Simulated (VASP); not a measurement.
# IrRh3 (Pm-3m) in VASP: notebook

The runs below take IrRh3 through single point, with PBEsol+D3(BJ).

Everything below comes from runs of VASP 6.6.1. Logs are shortened: lines on timing, memory, paths and dates and some standing lists are left out, and cuts for length are marked.

## (1) The crystal as given

It takes space group Pm-3m (No. 221, cubic). Conventional cell: a = 3.739 Å, b = 3.739 Å, c = 3.739 Å, α = 90.00°, β = 90.00°, γ = 90.00°. Ir (site symmetry m-3m) is surrounded by 12 Rh at 2.64 Å. Rh (site symmetry 4/mmm) has 4 Ir at 2.64 Å and 8 Rh at 2.64 Å as nearest neighbours.

The cell comes from a database or a generator and needn't be the stable form of this composition.

## (2) Single point, PBEsol+D3(BJ)

File INCAR:

```
SYSTEM = IrRh3
  ALGO = Normal
  EDIFF = 1E-6
  ENCUT = 520
  GGA = PS
  ISIF = 2
  ISMEAR = 1
  IVDW = 12
  LASPH = .TRUE.
  LCHARG = .FALSE.
  LREAL = .FALSE.
  LWAVE = .FALSE.
  NBANDS = 35
  NELM = 100
  PREC = Accurate
  SIGMA = 0.1
```

File KPOINTS:

```
k-points
0
G
  6 6 6
  0 0 0
```

File POSCAR:

```
IrRh3
1.0
    3.7391392362      0.0000000000      0.0000000000
    0.0000000000      3.7391392362      0.0000000000
    0.0000000000      0.0000000000      3.7391392362
Ir Rh
1 3
Direct
    0.0000000000      0.0000000000      0.0000000000
    0.0000000000      0.5000000000      0.5000000000
    0.5000000000      0.0000000000      0.5000000000
    0.5000000000      0.5000000000      0.0000000000
```

Potentials or basis: VASP PAW PBE potentials, release 64 (Ir, Rh_pv).

Started as:

```sh
> cat potpaw_PBE.64/Ir/POTCAR potpaw_PBE.64/Rh_pv/POTCAR > POTCAR
> mpirun -np 1 vasp_std > vasp.out
```

OUTCAR:

```text
SYSTEM = IrRh3
   EDIFF = 1E-6
   ENCUT = 520
   GGA = PS
   ISIF = 2
   ISMEAR = 1
   IVDW = 12
   LASPH = .TRUE.
   LREAL = .FALSE.
   NELM = 100
   PREC = Accurate
 IVDW          = 12

 ion  position               nearest neighbor table
   1  0.000  0.000  0.000-   2 2.64   3 2.64   4 2.64   2 2.64   3 2.64   2 2.64   4 2.64   2 2.64
                             3 2.64   4 2.64   3 2.64   4 2.64
   2  0.000  0.500  0.500-   1 2.64   3 2.64   4 2.64   1 2.64   4 2.64   1 2.64   3 2.64   1 2.64
                             3 2.64   4 2.64   4 2.64   3 2.64
   3  0.500  0.000  0.500-   1 2.64   2 2.64   4 2.64   1 2.64   4 2.64   2 2.64   4 2.64   4 2.64
                             1 2.64   2 2.64   1 2.64   2 2.64
   4  0.500  0.500  0.000-   1 2.64   2 2.64   3 2.64   2 2.64   3 2.64   1 2.64   3 2.64   3 2.64
                             1 2.64   2 2.64   2 2.64   1 2.64

  LATTYP: Found a simple cubic cell.
 ALAT       =     3.7391392362

  Lattice vectors:

 A1 = (   3.7391392362,   0.0000000000,   0.0000000000)
 A2 = (   0.0000000000,   3.7391392362,   0.0000000000)
 A3 = (   0.0000000000,   0.0000000000,   3.7391392362)

Analysis of symmetry for initial positions (statically):
=====================================================================
 Subroutine PRICEL returns:
 Original cell was already a primitive cell.

 Routine SETGRP: Setting up the symmetry group for a
 simple cubic supercell.

 Subroutine GETGRP returns: Found 48 space group operations
 (whereof 48 operations were pure point group operations)
 out of a pool of 48 trial point group operations.

The static configuration has the point symmetry O_h .

Analysis of symmetry for dynamics (positions and initial velocities):
=====================================================================
 Subroutine PRICEL returns:
 Original cell was already a primitive cell.

 Routine SETGRP: Setting up the symmetry group for a
 simple cubic supercell.

 Subroutine GETGRP returns: Found 48 space group operations
 (whereof 48 operations were pure point group operations)
 out of a pool of 48 trial point group operations.

The dynamic configuration has the point symmetry O_h .

 Subroutine INISYM returns: Found 48 space group operations
 (whereof 48 operations are pure point group operations),
 and found     1 'primitive' translations

----------------------------------------------------------------------------------------

                                     Primitive cell

  volume of cell :      52.2775

  direct lattice vectors                    reciprocal lattice vectors
     3.739139236  0.000000000  0.000000000     0.267441231  0.000000000  0.000000000
     0.000000000  3.739139236  0.000000000     0.000000000  0.267441231  0.000000000
     0.000000000  0.000000000  3.739139236     0.000000000  0.000000000  0.267441231

  length of vectors
     3.739139236  3.739139236  3.739139236     0.267441231  0.267441231  0.267441231

  position of ions in fractional coordinates (direct lattice)
     0.000000000  0.000000000  0.000000000
     0.000000000  0.500000000  0.500000000
     0.500000000  0.000000000  0.500000000
     0.500000000  0.500000000  0.000000000

  ion indices of the primitive-cell ions
   primitive index   ion index
                 1           1
                 2           2
                 3           3
                 4           4

----------------------------------------------------------------------------------------

 KPOINTS: k-points

Automatic generation of k-mesh.
 Grid dimensions read from file:
 generate k-points for:    6    6    6

 Generating k-lattice:

  Cartesian coordinates                     Fractional coordinates (reciprocal lattice)
     0.044573538  0.000000000  0.000000000     0.166666667  0.000000000  0.000000000
     0.000000000  0.044573538  0.000000000     0.000000000  0.166666667  0.000000000
     0.000000000  0.000000000  0.044573538     0.000000000  0.000000000  0.166666667

  Length of vectors
     0.044573538  0.044573538  0.044573538

  Shift w.r.t. Gamma in fractional coordinates (k-lattice)
     0.000000000  0.000000000  0.000000000

 Subroutine IBZKPT returns following result:
 ===========================================

 Found     20 irreducible k-points:

 Following reciprocal coordinates:
            Coordinates               Weight
  0.000000  0.000000  0.000000      1.000000
  0.166667  0.000000  0.000000      6.000000
  0.333333  0.000000  0.000000      6.000000
  0.500000  0.000000  0.000000      3.000000
  0.166667  0.166667  0.000000     12.000000
  0.333333  0.166667  0.000000     24.000000
[... 12 lines left out ...]
  0.500000  0.500000  0.333333      6.000000
  0.500000  0.500000  0.500000      1.000000
   k-points           NKPTS =     20   k-points in BZ     NKDIM =     20   number of bands    NBANDS=     35
   number of dos      NEDOS =    301   number of ions     NIONS =      4
   total plane-waves  NPLWV =  21952
   dimension x,y,z NGX =    28 NGY =   28 NGZ =   28
   dimension x,y,z NGXF=    56 NGYF=   56 NGZF=   56
   ions per type =               1   3
   NGX,Y,Z   is equivalent  to a cutoff of  12.45, 12.45, 12.45 a.u.
   NGXF,Y,Z  is equivalent  to a cutoff of  24.90, 24.90, 24.90 a.u.
 SYSTEM =  IrRh3
   PREC   = accura    normal or accurate (medium, high low for compatibility)
   ISTART =      0    job   : 0-new  1-cont  2-samecut
   ICHARG =      2    charge: 1-file 2-atom 10-const
   ISPIN  =      1    spin polarized calculation?
   LNONCOLLINEAR =      F non collinear calculations
   LSORBIT =      F    spin-orbit coupling
   LASPH  =      T    aspherical Exc in radial PAW
   ENCUT  =  520.0 eV  38.22 Ry    6.18 a.u.   6.95  6.95  6.95*2*pi/ulx,y,z
   NELM   =    100;   NELMIN=  2; NELMDL= -5     # of ELM steps
   EDIFF  = 0.1E-05   stopping-criterion for ELM
   LREAL  =      F    real-space projection
   EDIFFG = 0.1E-04   stopping-criterion for IOM
   NSW    =      0    number of steps for IOM
   IBRION =     -1    ionic relax: 0-MD 1-quasi-New 2-CG
   NFREE  =      0    steps in history (QN), initial steepest desc. (CG)
   ISIF   =      2    stress and relaxation
   ISYM   =      2    0-nonsym 1-usesym 2-fastsym
   POTIM  = 0.5000    time-step for ionic-motion
   TEBEG  =    0.0;   TEEND  =   0.0 temperature during run
   PSTRESS=    0.0 pullay stress
   NELECT =      54.0000    total number of electrons
   NUPDOWN=      -1.0000    fix difference up-down
   EMIN   =  10.00;   EMAX   =-10.00  energy-range for DOS
   EFERMI =   0.00;   METHOD = LEGACY
   ISMEAR =     1;   SIGMA  =   0.10  broadening in eV -4-tet -1-fermi 0-gaus
   EFERMI_NEDOS =   21; number of points for ismear=-14 and -15
   IALGO  =     38    algorithm
   IMIX   =      4    mixing-type and parameters
     AMIX     =   0.40;   BMIX     =  1.00
     AMIX_MAG =   1.60;   BMIX_MAG =  1.00
  volume/ion in A,a.u.               =      13.07        88.20
  Fermi-wavevector in a.u.,A,eV,Ry     =   1.654885  3.127279 37.261512  2.738644
  Thomas-Fermi vector in A             =   2.743076
   LORBIT       =      0    0 simple, 1 ext, 2 COOP (PROOUT), +10 PAW based schemes
   GGA     = PS    functional components
   LHFCALC =     F    Hartree Fock is set to
   AEXX    =    0.0000 exact exchange contribution
   IVDW    =    12    specifies the selected vdW correction
   LEPSILON=     F    determine dielectric tensor
   LRPA    =     F    only Hartree local field effects (RPA)
 non-spin polarized calculation
 Methfessel and Paxton  Order N= 1 SIGMA  =   0.10
  energy-cutoff  :      520.00
  volume of cell :       52.28
 maximum number of plane-waves:      1434
 NGX is ok and might be reduce to    28
   NGX = 13   NGY = 13   NGZ = 13

 number of electron      53.9999985 magnetization

 Free energy of the ion-electron system (eV)
  ---------------------------------------------------
  ext. energy  EPLUGINS =         0.00000000
  ---------------------------------------------------
  free energy    TOTEN  =       -34.23048195 eV

  energy without entropy =      -34.22638980  energy(sigma->0) =      -34.22911790

 E-fermi :  12.4504     XC(G=0): -14.5597

 val. band max:       12.4073244610   @ k =   0.3333   0.3333   0.0000
 cond. band min:      12.4510936528   @ k =   0.5000   0.1667   0.1667
 fundamental gap:      0.0437691918
 Fermi energy:        12.4503644867

 k-point     1 :       0.0000    0.0000    0.0000
  band No.  band energies     occupation
      1     -34.8310      2.00000
      2     -34.8310      2.00000
      3     -34.8310      2.00000
      4     -34.4854      2.00000
      5     -34.4854      2.00000
      6     -34.4854      2.00000
[... 27 lines left out ...]
     34      23.8557      0.00000
     35      25.5552      0.00000

 k-point     2 :       0.1667    0.0000    0.0000
  band No.  band energies     occupation
      1     -34.8097      2.00000
      2     -34.8097      2.00000
      3     -34.7965      2.00000
      4     -34.4927      2.00000
      5     -34.4927      2.00000
      6     -34.4880      2.00000
[... 27 lines left out ...]
     34      23.7994      0.00000
     35      24.7090      0.00000

 k-point     3 :       0.3333    0.0000    0.0000
  band No.  band energies     occupation
      1     -34.7588      2.00000
      2     -34.7588      2.00000
      3     -34.7006      2.00000
      4     -34.5147      2.00000
      5     -34.5147      2.00000
      6     -34.4934      2.00000
[... 27 lines left out ...]
     34      23.2697      0.00000
     35      24.0007      0.00000
[... 571 lines left out ...]
 k-point    19 :       0.5000    0.5000    0.3333
  band No.  band energies     occupation
      1     -34.9641      2.00000
      2     -34.7919      2.00000
      3     -34.7558      2.00000
      4     -34.7558      2.00000
      5     -34.3186      2.00000
      6     -34.3186      2.00000
[... 27 lines left out ...]
     34      20.4237      0.00000
     35      22.4340      0.00000

 k-point    20 :       0.5000    0.5000    0.5000
  band No.  band energies     occupation
      1     -35.0078      2.00000
      2     -34.7891      2.00000
      3     -34.7891      2.00000
      4     -34.7891      2.00000
      5     -34.2843      2.00000
      6     -34.2843      2.00000
[... 27 lines left out ...]
     34      19.6206      0.00000
     35      21.9439      0.00000

------------------------ aborting loop because EDIFF is reached ----------------------------------------

 Edisp (eV)   -2.68974

 E8    (eV) :    -1.8242

  FORCE on cell =-STRESS in cart. coord.  units (eV):
  Direction    XX          YY          ZZ          XY          YZ          ZX
  --------------------------------------------------------------------------------------
  -------------------------------------------------------------------------------------
  Total       2.12790     2.12790     2.12790    -0.00000     0.00000    -0.00000
  in kB      65.21476    65.21476    65.21476    -0.00000     0.00000    -0.00000
  external pressure =       65.21 kB  Pullay stress =        0.00 kB

 VOLUME and BASIS-vectors are now :
 -----------------------------------------------------------------------------
  energy-cutoff  :      520.00
  volume of cell :       52.28
      direct lattice vectors                 reciprocal lattice vectors
     3.739139236  0.000000000  0.000000000     0.267441231  0.000000000  0.000000000
     0.000000000  3.739139236  0.000000000     0.000000000  0.267441231  0.000000000
     0.000000000  0.000000000  3.739139236     0.000000000  0.000000000  0.267441231

 POSITION                                       TOTAL-FORCE (eV/Angst)
 -----------------------------------------------------------------------------------
      0.00000      0.00000      0.00000         0.000000      0.000000      0.000000
      0.00000      1.86957      1.86957         0.000000      0.000000      0.000000
      1.86957      0.00000      1.86957         0.000000      0.000000      0.000000
      1.86957      1.86957      0.00000         0.000000      0.000000      0.000000
 -----------------------------------------------------------------------------------
    total drift:                                0.000000      0.000000      0.000000

  FREE ENERGIE OF THE ION-ELECTRON SYSTEM (eV)
  ---------------------------------------------------
  free  energy   TOTEN  =       -36.9202258155 eV

  energy  without entropy=      -36.9161336638  energy(sigma->0) =      -36.91886176
```

Wall time 19 s (1 thread of Intel Xeon Platinum 8488C (Sapphire Rapids), shared host); peak memory 0.18 GiB.

What came out:

```yaml
Free_energy: -36.9202 eV
Pressure: 6.5 GPa
Band_gap_on_the_k_mesh: none (metal or under the smearing width)
Dispersion_energy_per_atom: -0.672 eV
```

Caveat: three body term missing; the PAW data sets were made with another functional, which shifts forces and pressure a little; pairwise dispersion overbinds metals, which lowers pressure and volume.

(Continued in part 2 of 2.)
